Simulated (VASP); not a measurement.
# In2Au (Fm-3m) in VASP: further runs

In2Au is run at these levels: r2SCAN; tasks: single point.

Everything below comes from runs of VASP 6.6.1. Logs are shortened: lines on timing, memory, paths and dates and some standing lists are left out, and cuts for length are marked.

## 1. The cell of the first run

It takes space group Fm-3m (No. 225, cubic). The conventional cell has a = 6.366 Å, b = 6.366 Å, c = 6.366 Å, α = 90.00°, β = 90.00°, γ = 90.00°. Within 3.6 Å of In (site symmetry -43m) lie 4 Au at 2.76 Å and 6 In at 3.18 Å. Within 3.6 Å of Au (site symmetry m-3m) lie 8 In at 2.76 Å.

## 2. Single point, r2SCAN (21.50 Å³/atom)

POSCAR

```
In2Au
1.0
    0.0000000000      3.1831037604      3.1831037604
    3.1831037604      0.0000000000      3.1831037604
    3.1831037604      3.1831037604      0.0000000000
In Au
2 1
Direct
    0.2500000000      0.2500000000      0.2500000000
    0.7500000000      0.7500000000      0.7500000000
    0.0000000000      0.0000000000      0.0000000000
```

INCAR.step1

```
SYSTEM = In2Au
ALGO = Normal
EDIFF = 1E-4
ENCUT = 520
GGA = PE
ISMEAR = 0
LASPH = .True.
LCHARG = .False.
LREAL = .False.
LWAVE = .True.
NBANDS = 26
NELM = 80
PREC = Accurate
SIGMA = 0.1
```

INCAR.step2

```
SYSTEM = In2Au
ALGO = Normal
EDIFF = 1E-7
ENCUT = 520
ISIF = 2
ISMEAR = 0
ISTART = 1
LASPH = .True.
LCHARG = .False.
LMIXTAU = .True.
LREAL = .False.
LWAVE = .False.
METAGGA = R2SCAN
NBANDS = 26
NELM = 80
PREC = Accurate
SIGMA = 0.1
```

KPOINTS

```
k-points
0
Gamma
  12 12 12
  0 0 0
```

Potentials or basis: VASP PAW PBE potentials, release 64 (In_d, Au).

Run with:

```console
$ cat potpaw_PBE.64/In_d/POTCAR potpaw_PBE.64/Au/POTCAR > POTCAR
$ cp INCAR.step1 INCAR
$ mpirun -np 1 vasp_std > vasp.out
$ cp INCAR.step2 INCAR
$ mpirun -np 1 vasp_std > vasp.out
```

OUTCAR:

```text
SYSTEM = In2Au
   EDIFF = 1E-7
   ENCUT = 520
   ISIF = 2
   ISMEAR = 0
   ISTART = 1
   LASPH = .True.
   LREAL = .False.
   METAGGA = R2SCAN
   NELM = 80
   PREC = Accurate

 ion  position               nearest neighbor table
   1  0.250  0.250  0.250-   3 2.76   3 2.76   3 2.76   3 2.76   2 3.18   2 3.18   2 3.18   2 3.18
                             2 3.18   2 3.18
   2  0.750  0.750  0.750-   3 2.76   3 2.76   3 2.76   3 2.76   1 3.18   1 3.18   1 3.18   1 3.18
                             1 3.18   1 3.18
   3  0.000  0.000  0.000-   2 2.76   2 2.76   2 2.76   1 2.76   2 2.76   1 2.76   1 2.76   1 2.76

  LATTYP: Found a face centered cubic cell.
 ALAT       =     6.3662075208

  Lattice vectors:

 A1 = (   0.0000000000,   3.1831037604,   3.1831037604)
 A2 = (   3.1831037604,   0.0000000000,   3.1831037604)
 A3 = (   3.1831037604,   3.1831037604,   0.0000000000)

Analysis of symmetry for initial positions (statically):
=====================================================================
 Subroutine PRICEL returns:
 Original cell was already a primitive cell.

 Routine SETGRP: Setting up the symmetry group for a
 face centered cubic supercell.

 Subroutine GETGRP returns: Found 48 space group operations
 (whereof 48 operations were pure point group operations)
 out of a pool of 48 trial point group operations.

The static configuration has the point symmetry O_h .

Analysis of symmetry for dynamics (positions and initial velocities):
=====================================================================
 Subroutine PRICEL returns:
 Original cell was already a primitive cell.

 Routine SETGRP: Setting up the symmetry group for a
 face centered cubic supercell.

 Subroutine GETGRP returns: Found 48 space group operations
 (whereof 48 operations were pure point group operations)
 out of a pool of 48 trial point group operations.

The dynamic configuration has the point symmetry O_h .

 Subroutine INISYM returns: Found 48 space group operations
 (whereof 48 operations are pure point group operations),
 and found     1 'primitive' translations

----------------------------------------------------------------------------------------

                                     Primitive cell

  volume of cell :      64.5034

  direct lattice vectors                    reciprocal lattice vectors
     0.000000000  3.183103760  3.183103760    -0.157079391  0.157079391  0.157079391
     3.183103760  0.000000000  3.183103760     0.157079391 -0.157079391  0.157079391
     3.183103760  3.183103760  0.000000000     0.157079391  0.157079391 -0.157079391

  length of vectors
     4.501588508  4.501588508  4.501588508     0.272069486  0.272069486  0.272069486

  position of ions in fractional coordinates (direct lattice)
     0.250000000  0.250000000  0.250000000
     0.750000000  0.750000000  0.750000000
     0.000000000  0.000000000  0.000000000

  ion indices of the primitive-cell ions
   primitive index   ion index
                 1           1
                 2           2
                 3           3

----------------------------------------------------------------------------------------

 KPOINTS: k-points

Automatic generation of k-mesh.
 Grid dimensions read from file:
 generate k-points for:   12   12   12

 Generating k-lattice:

  Cartesian coordinates                     Fractional coordinates (reciprocal lattice)
    -0.013089949  0.013089949  0.013089949     0.083333333  0.000000000  0.000000000
     0.013089949 -0.013089949  0.013089949     0.000000000  0.083333333  0.000000000
     0.013089949  0.013089949 -0.013089949     0.000000000  0.000000000  0.083333333

  Length of vectors
     0.022672457  0.022672457  0.022672457

  Shift w.r.t. Gamma in fractional coordinates (k-lattice)
     0.000000000  0.000000000  0.000000000

 Subroutine IBZKPT returns following result:
 ===========================================

 Found     72 irreducible k-points:

 Following reciprocal coordinates:
            Coordinates               Weight
  0.000000  0.000000  0.000000      1.000000
  0.083333  0.000000  0.000000      8.000000
  0.166667  0.000000  0.000000      8.000000
  0.250000  0.000000  0.000000      8.000000
  0.333333  0.000000  0.000000      8.000000
  0.416667  0.000000  0.000000      8.000000
[... 16 lines left out ...]
  0.500000  0.166667  0.000000     24.000000
 -0.416667  0.166667  0.000000     24.000000
 [... further k-points ...]
   k-points           NKPTS =     72   k-points in BZ     NKDIM =     72   number of bands    NBANDS=     26
   number of dos      NEDOS =    301   number of ions     NIONS =      3
   total plane-waves  NPLWV =  46656
   dimension x,y,z NGX =    36 NGY =   36 NGZ =   36
   dimension x,y,z NGXF=    72 NGYF=   72 NGZF=   72
   ions per type =               2   1
   NGX,Y,Z   is equivalent  to a cutoff of  13.29, 13.29, 13.29 a.u.
   NGXF,Y,Z  is equivalent  to a cutoff of  26.59, 26.59, 26.59 a.u.
 SYSTEM =  In2Au
[... 33 lines left out ...]
   LORBIT       =      0    0 simple, 1 ext, 2 COOP (PROOUT), +10 PAW based schemes
   METAGGA = R2SCAN    functional components
   LHFCALC =     F    Hartree Fock is set to
   AEXX    =    0.0000 exact exchange contribution
   IVDW    =     0    specifies the selected vdW correction
   LEPSILON=     F    determine dielectric tensor
   LRPA    =     F    only Hartree local field effects (RPA)
 non-spin polarized calculation
 Gauss-broadening in eV      SIGMA  =   0.10
  energy-cutoff  :      520.00
  volume of cell :       64.50
 maximum number of plane-waves:      1807
 NGX is ok and might be reduce to    36
   NGX = 17   NGY = 17   NGZ = 17

 number of electron      37.0000011 magnetization

 Free energy of the ion-electron system (eV)
  ---------------------------------------------------
  ext. energy  EPLUGINS =         0.00000000
  ---------------------------------------------------
  free energy    TOTEN  =       -96.51237496 eV

  energy without entropy =      -96.50749140  energy(sigma->0) =      -96.50993318

 E-fermi :   9.0143     XC(G=0): -11.9876

 val. band max:        8.9951332254   @ k =   0.1667   0.0833   0.0000
 cond. band min:       9.0224844465   @ k =  -0.4167   0.1667   0.0000
 fundamental gap:      0.0273512210
 Fermi energy:         9.0143240577

 k-point     1 :       0.0000    0.0000    0.0000
  band No.  band energies     occupation
      1      -6.7823      2.00000
      2      -6.7823      2.00000
      3      -6.5891      2.00000
      4      -6.5891      2.00000
      5      -6.5891      2.00000
      6      -6.2420      2.00000
[... 18 lines left out ...]
     25      14.9608      0.00000
     26      14.9608      0.00000

 k-point     2 :       0.0833    0.0000    0.0000
  band No.  band energies     occupation
      1      -6.7691      2.00000
      2      -6.7691      2.00000
      3      -6.5904      2.00000
      4      -6.5830      2.00000
      5      -6.5830      2.00000
      6      -6.2473      2.00000
[... 18 lines left out ...]
     25      14.9716      0.00000
     26      14.9717      0.00000

 k-point     3 :       0.1667    0.0000    0.0000
  band No.  band energies     occupation
      1      -6.7307      2.00000
      2      -6.7307      2.00000
      3      -6.5904      2.00000
      4      -6.5651      2.00000
      5      -6.5651      2.00000
      6      -6.2633      2.00000
[... 18 lines left out ...]
     25      15.3045      0.00000
     26      15.3045      0.00000

 k-point     4 :       0.2500    0.0000    0.0000
  band No.  band energies     occupation
      1      -6.6699      2.00000
      2      -6.6699      2.00000
      3      -6.5812      2.00000
      4      -6.5367      2.00000
      5      -6.5367      2.00000
      6      -6.2893      2.00000
[... 18 lines left out ...]
     25      16.1111      0.00000
     26      16.1111      0.00000
[... 496 lines left out ...]
      1      -6.6417      2.00000
      2      -6.6014      2.00000
      3      -6.4559      2.00000
      4      -6.4554      2.00000
      5      -6.4518      2.00000
      6      -6.3917      2.00000
[... 18 lines left out ...]
     25      18.8854      0.00000
     26      19.0284      0.00000

 k-point    23 :       0.5000    0.1667    0.0000
  band No.  band energies     occupation
      1      -6.5673      2.00000
      2      -6.5640      2.00000
      3      -6.4660      2.00000
      4      -6.4369      2.00000
      5      -6.4210      2.00000
      6      -6.3937      2.00000
[... 18 lines left out ...]
     25      18.9884      0.00000
     26      19.2159      0.00000

 k-point    24 :      -0.4167    0.1667    0.0000
  band No.  band energies     occupation
      1      -6.5501      2.00000
      2      -6.5223      2.00000
      3      -6.4836      2.00000
      4      -6.4659      2.00000
      5      -6.4394      2.00000
      6      -6.3731      2.00000
[... 18 lines left out ...]
     25      17.9255      0.00000
     26      18.0982      0.00000

 [... further k-points ...]

------------------------ aborting loop because EDIFF is reached ----------------------------------------

  FORCE on cell =-STRESS in cart. coord.  units (eV):
  Direction    XX          YY          ZZ          XY          YZ          ZX
  --------------------------------------------------------------------------------------
  -------------------------------------------------------------------------------------
  Total        3.5796137      3.5796137      3.5796137      0.0000000      0.0000000     -0.0000000
  in kB       88.9128163     88.9128163     88.9128163      0.0000000      0.0000000     -0.0000000
  external PRESSURE =      88.9128163 kB  Pullay stress =       0.0000000 kB

 VOLUME and BASIS-vectors are now :
 -----------------------------------------------------------------------------
  energy-cutoff  :      520.00
  volume of cell :       64.50
      direct lattice vectors                 reciprocal lattice vectors
     0.000000000  3.183103760  3.183103760    -0.157079391  0.157079391  0.157079391
     3.183103760  0.000000000  3.183103760     0.157079391 -0.157079391  0.157079391
     3.183103760  3.183103760  0.000000000     0.157079391  0.157079391 -0.157079391

 POSITION                                       TOTAL-FORCE (eV/Angst)
 -----------------------------------------------------------------------------------
      1.59155      1.59155      1.59155         0.000000      0.000000     -0.000000
      4.77466      4.77466      4.77466        -0.000000     -0.000000      0.000000
      0.00000      0.00000      0.00000        -0.000000     -0.000000     -0.000000
 -----------------------------------------------------------------------------------
    total drift:                                0.000000      0.000000      0.000000

  FREE ENERGIE OF THE ION-ELECTRON SYSTEM (eV)
  ---------------------------------------------------
  free  energy   TOTEN  =       -96.5123749611 eV

  energy  without entropy=      -96.5074913987  energy(sigma->0) =      -96.50993318
```

Wall time 8.2 min (1 thread of Intel Xeon Platinum 8259CL at 2.50GHz (Skylake/Cascade Lake), shared host); peak memory 0.29 GiB.

Results:

```
Free energy            : -96.5124 eV
Pressure               : 8.9 GPa
Band gap on the k mesh : zero (an odd number of electrons rules out a gap without spin polarisation)
```

Caveat: the cell stands under pressure; the PAW data sets were made with another functional, which shifts forces and pressure a little; spin-orbit coupling is left out, which moves the levels of the heavy elements.

## 3. Single point, r2SCAN (22.21 Å³/atom)

This run uses another cell than the first one, of 22.21 Å³/atom.

POSCAR

```
In2Au
1.0
    0.0000000000      3.2177054252      3.2177054252
    3.2177054252      0.0000000000      3.2177054252
    3.2177054252      3.2177054252      0.0000000000
In Au
2 1
Direct
    0.2500000000      0.2500000000      0.2500000000
    0.7500000000      0.7500000000      0.7500000000
    0.0000000000      0.0000000000      0.0000000000
```

INCAR.step1

```
PREC = Accurate
ENCUT = 520
ISMEAR = 0
SIGMA = 0.1
LREAL = False
LASPH = True
NELM = 80
NBANDS = 26
GGA = PE
ALGO = Normal
EDIFF = 1E-4
LWAVE = True
LCHARG = False
```

INCAR.step2

```
PREC = Accurate
ENCUT = 520
EDIFF = 1E-6
ISMEAR = 0
SIGMA = 0.1
LREAL = False
LASPH = True
NELM = 80
ALGO = Normal
ISIF = 2
LWAVE = False
LCHARG = False
METAGGA = R2SCAN
LMIXTAU = True
NBANDS = 26
ISTART = 1
```

KPOINTS

```
regular mesh
0
Gamma
  12 12 12
```

Potentials or basis: VASP PAW PBE potentials, release 64 (In_d, Au).

Run with:

```console
$ cat potpaw_PBE.64/In_d/POTCAR potpaw_PBE.64/Au/POTCAR > POTCAR
$ cp INCAR.step1 INCAR
$ mpirun -np 1 vasp_std > vasp.out
$ cp INCAR.step2 INCAR
$ mpirun -np 1 vasp_std > vasp.out
```

It took 5.2 min on 1 thread of Intel Xeon Platinum 8259CL at 2.50GHz (Skylake/Cascade Lake), shared host; peak memory 0.29 GiB.

Results (log left out):

| Item | Value |
| --- | --- |
| Free energy | -96.6069 eV |
| Pressure | 5.3 GPa |
| Band gap on the k mesh | zero (an odd number of electrons rules out a gap without spin polarisation) |

Levels at points of the mesh, in eV from the Fermi level:
```csv
k point,band 17,band 18,band 19,band 20,band 21,band 22
"(0.00, 0.00, 0.00)",0.76,3.25,3.25,3.25,3.83,3.83
"(0.50, 0.00, 0.00)",-5.17,0.75,0.75,2.10,3.08,3.84
"(0.50, 0.50, 0.00)",-4.72,-2.21,-2.21,-0.07,2.54,9.76
```

Caveat: the cell stands under pressure; the PAW data sets were made with another functional, which shifts forces and pressure a little; spin-orbit coupling is left out, which moves the levels of the heavy elements.

## 4. Single point, r2SCAN

This run uses another cell than the first one, of 22.91 Å³/atom.

POSCAR

```
In2Au
1.0
    0.0000000000      3.2510000000      3.2510000000
    3.2510000000      0.0000000000      3.2510000000
    3.2510000000      3.2510000000      0.0000000000
In Au
2 1
Direct
    0.2500000000      0.2500000000      0.2500000000
    0.7500000000      0.7500000000      0.7500000000
    0.0000000000      0.0000000000      0.0000000000
```

INCAR.step1

```
PREC = Accurate ; ENCUT = 520
ISMEAR = 0 ; SIGMA = 0.1
LREAL = F ; LASPH = T
NELM = 100 ; NBANDS = 26
GGA = PE ; ALGO = Normal
EDIFF = 1E-4 ; LWAVE = T
LCHARG = F
```

INCAR.step2

```
PREC = Accurate ; ENCUT = 520
EDIFF = 1E-6 ; ISMEAR = 0
SIGMA = 0.1 ; LREAL = F
LASPH = T ; NELM = 100
ALGO = Normal ; ISIF = 2
LWAVE = F ; LCHARG = T
METAGGA = R2SCAN ; LMIXTAU = T
LELF = T ; LVHAR = T
NBANDS = 26 ; ISTART = 1
```

KPOINTS

```
Automatic mesh
0
Gamma
  12 12 12
```

Run with:

```console
$ cat potpaw_PBE.64/In_d/POTCAR potpaw_PBE.64/Au/POTCAR > POTCAR
$ cp INCAR.step1 INCAR
$ mpirun -np 1 vasp_std > vasp.out
$ cp INCAR.step2 INCAR
$ mpirun -np 1 vasp_std > vasp.out
```

Run time: 6.9 min. Hardware: 1 thread of Intel Xeon Platinum 8259CL at 2.50GHz (Skylake/Cascade Lake), shared host; peak memory 0.29 GiB.

Results (log left out):

- Free energy: -96.6582 eV
- Pressure: 2.5 GPa
- Band gap on the k mesh: zero (an odd number of electrons rules out a gap without spin polarisation)

Levels at points of the mesh, in eV from the Fermi level:
```
           k point  band 16  band 17  band 18  band 19  band 20  band 21  band 22  band 23
(0.00, 0.00, 0.00)    -5.18     0.58     3.18     3.18     3.18     3.78     3.78     3.78
(0.50, 0.00, 0.00)    -5.18    -5.04     0.78     0.78     1.92     3.04     3.76     3.76
(0.50, 0.50, 0.00)    -5.20    -4.62    -2.09    -2.09    -0.20     2.52     9.52     9.52
```

Caveat: the PAW data sets were made with another functional, which shifts forces and pressure a little; spin-orbit coupling is left out, which moves the levels of the heavy elements.

## 5. Single point, r2SCAN (22.92 Å³/atom)

This run uses another cell than the first one, of 22.92 Å³/atom.

POSCAR

```
In2Au
1.0
    0.0000000000      3.2515784978      3.2515784978
    3.2515784978      0.0000000000      3.2515784978
    3.2515784978      3.2515784978      0.0000000000
In Au
2 1
Direct
    0.2500000000      0.2500000000      0.2500000000
    0.7500000000      0.7500000000      0.7500000000
    0.0000000000      0.0000000000      0.0000000000
```

INCAR.step1

```
PREC     = Accurate       # precision mode
ENCUT    = 520            # plane-wave cutoff, eV
ISMEAR   = 0              # smearing method
SIGMA    = 0.1            # smearing width, eV
LREAL    = False          # projectors in reciprocal space
LASPH    = True           # aspherical terms in the spheres
NELM     = 60             # most SCF steps
NBANDS   = 26             # bands
GGA      = PE             # functional
ALGO     = Normal         # electronic algorithm
EDIFF    = 1E-4           # SCF threshold, eV
LWAVE    = True           # write WAVECAR
LCHARG   = False          # write CHGCAR
```

INCAR.step2

```
PREC     = Accurate       # precision mode
ENCUT    = 520            # plane-wave cutoff, eV
EDIFF    = 1E-7           # SCF threshold, eV
ISMEAR   = 0              # smearing method
SIGMA    = 0.1            # smearing width, eV
LREAL    = False          # projectors in reciprocal space
LASPH    = True           # aspherical terms in the spheres
NELM     = 60             # most SCF steps
ALGO     = Normal         # electronic algorithm
ISIF     = 2              # what is computed and relaxed
LWAVE    = False          # write WAVECAR
LCHARG   = True           # write CHGCAR
METAGGA  = R2SCAN         # meta-GGA
LMIXTAU  = True         
LELF     = True           # ELF
LVHAR    = True         
NBANDS   = 26             # bands
ISTART   = 1
```

KPOINTS is that of step 4.

Run with:

```console
$ cat potpaw_PBE.64/In_d/POTCAR potpaw_PBE.64/Au/POTCAR > POTCAR
$ cp INCAR.step1 INCAR
$ mpirun -np 1 vasp_std > vasp.out
$ cp INCAR.step2 INCAR
$ mpirun -np 1 vasp_std > vasp.out
```

Wall time 8.3 min (1 thread of Intel Xeon Platinum 8259CL at 2.50GHz (Skylake/Cascade Lake), shared host); peak memory 0.3 GiB.

It converged, with:

- Free energy: -96.6587 eV
- Pressure: 2.4 GPa
- Band gap on the k mesh: zero (an odd number of electrons rules out a gap without spin polarisation)

Levels at points of the mesh, in eV from the Fermi level:
| k point | band 15 | band 16 | band 17 | band 18 | band 19 | band 20 | band 21 | band 22 | band 23 | band 24 |
| --- | --- | --- | --- | --- | --- | --- | --- | --- | --- | --- |
| (0.00, 0.00, 0.00) | -5.18 | -5.18 | 0.58 | 3.18 | 3.18 | 3.18 | 3.78 | 3.78 | 3.78 | 4.43 |
| (0.50, 0.00, 0.00) | -5.18 | -5.18 | -5.04 | 0.78 | 0.78 | 1.92 | 3.04 | 3.76 | 3.76 | 9.37 |
| (0.50, 0.50, 0.00) | -5.34 | -5.20 | -4.61 | -2.09 | -2.09 | -0.20 | 2.52 | 9.52 | 9.52 | 10.68 |

Caveat: the PAW data sets were made with another functional, which shifts forces and pressure a little; spin-orbit coupling is left out, which moves the levels of the heavy elements.

## 6. Summary

| cell | gap on the mesh (eV) | pressure (GPa) |
| --- | --- | --- |
| a = 4.502 Å, angles 60.0°, 3 atoms | none | 8.9 |
| a = 4.551 Å, angles 60.0°, 3 atoms | none | 5.3 |
| a = 4.598 Å, angles 60.0°, 3 atoms | none | 2.4 |

Alike in all rows: task single point; level r2SCAN; potentials or basis VASP PAW PBE potentials, release 64 (In_d, Au); no spin polarisation; k mesh 12 × 12 × 12; cutoff (eV) 520; smearing gaussian 0.1 eV.

Caveats: the PAW data sets were made with another functional, which shifts forces and pressure a little; spin-orbit coupling is left out, which moves the levels of the heavy elements; the cell stands under pressure (at least some runs).

Absolute energies hang on the potentials; compare differences alone.

The gap in the log of VASP goes by the Fermi energy; the results here count the filled bands.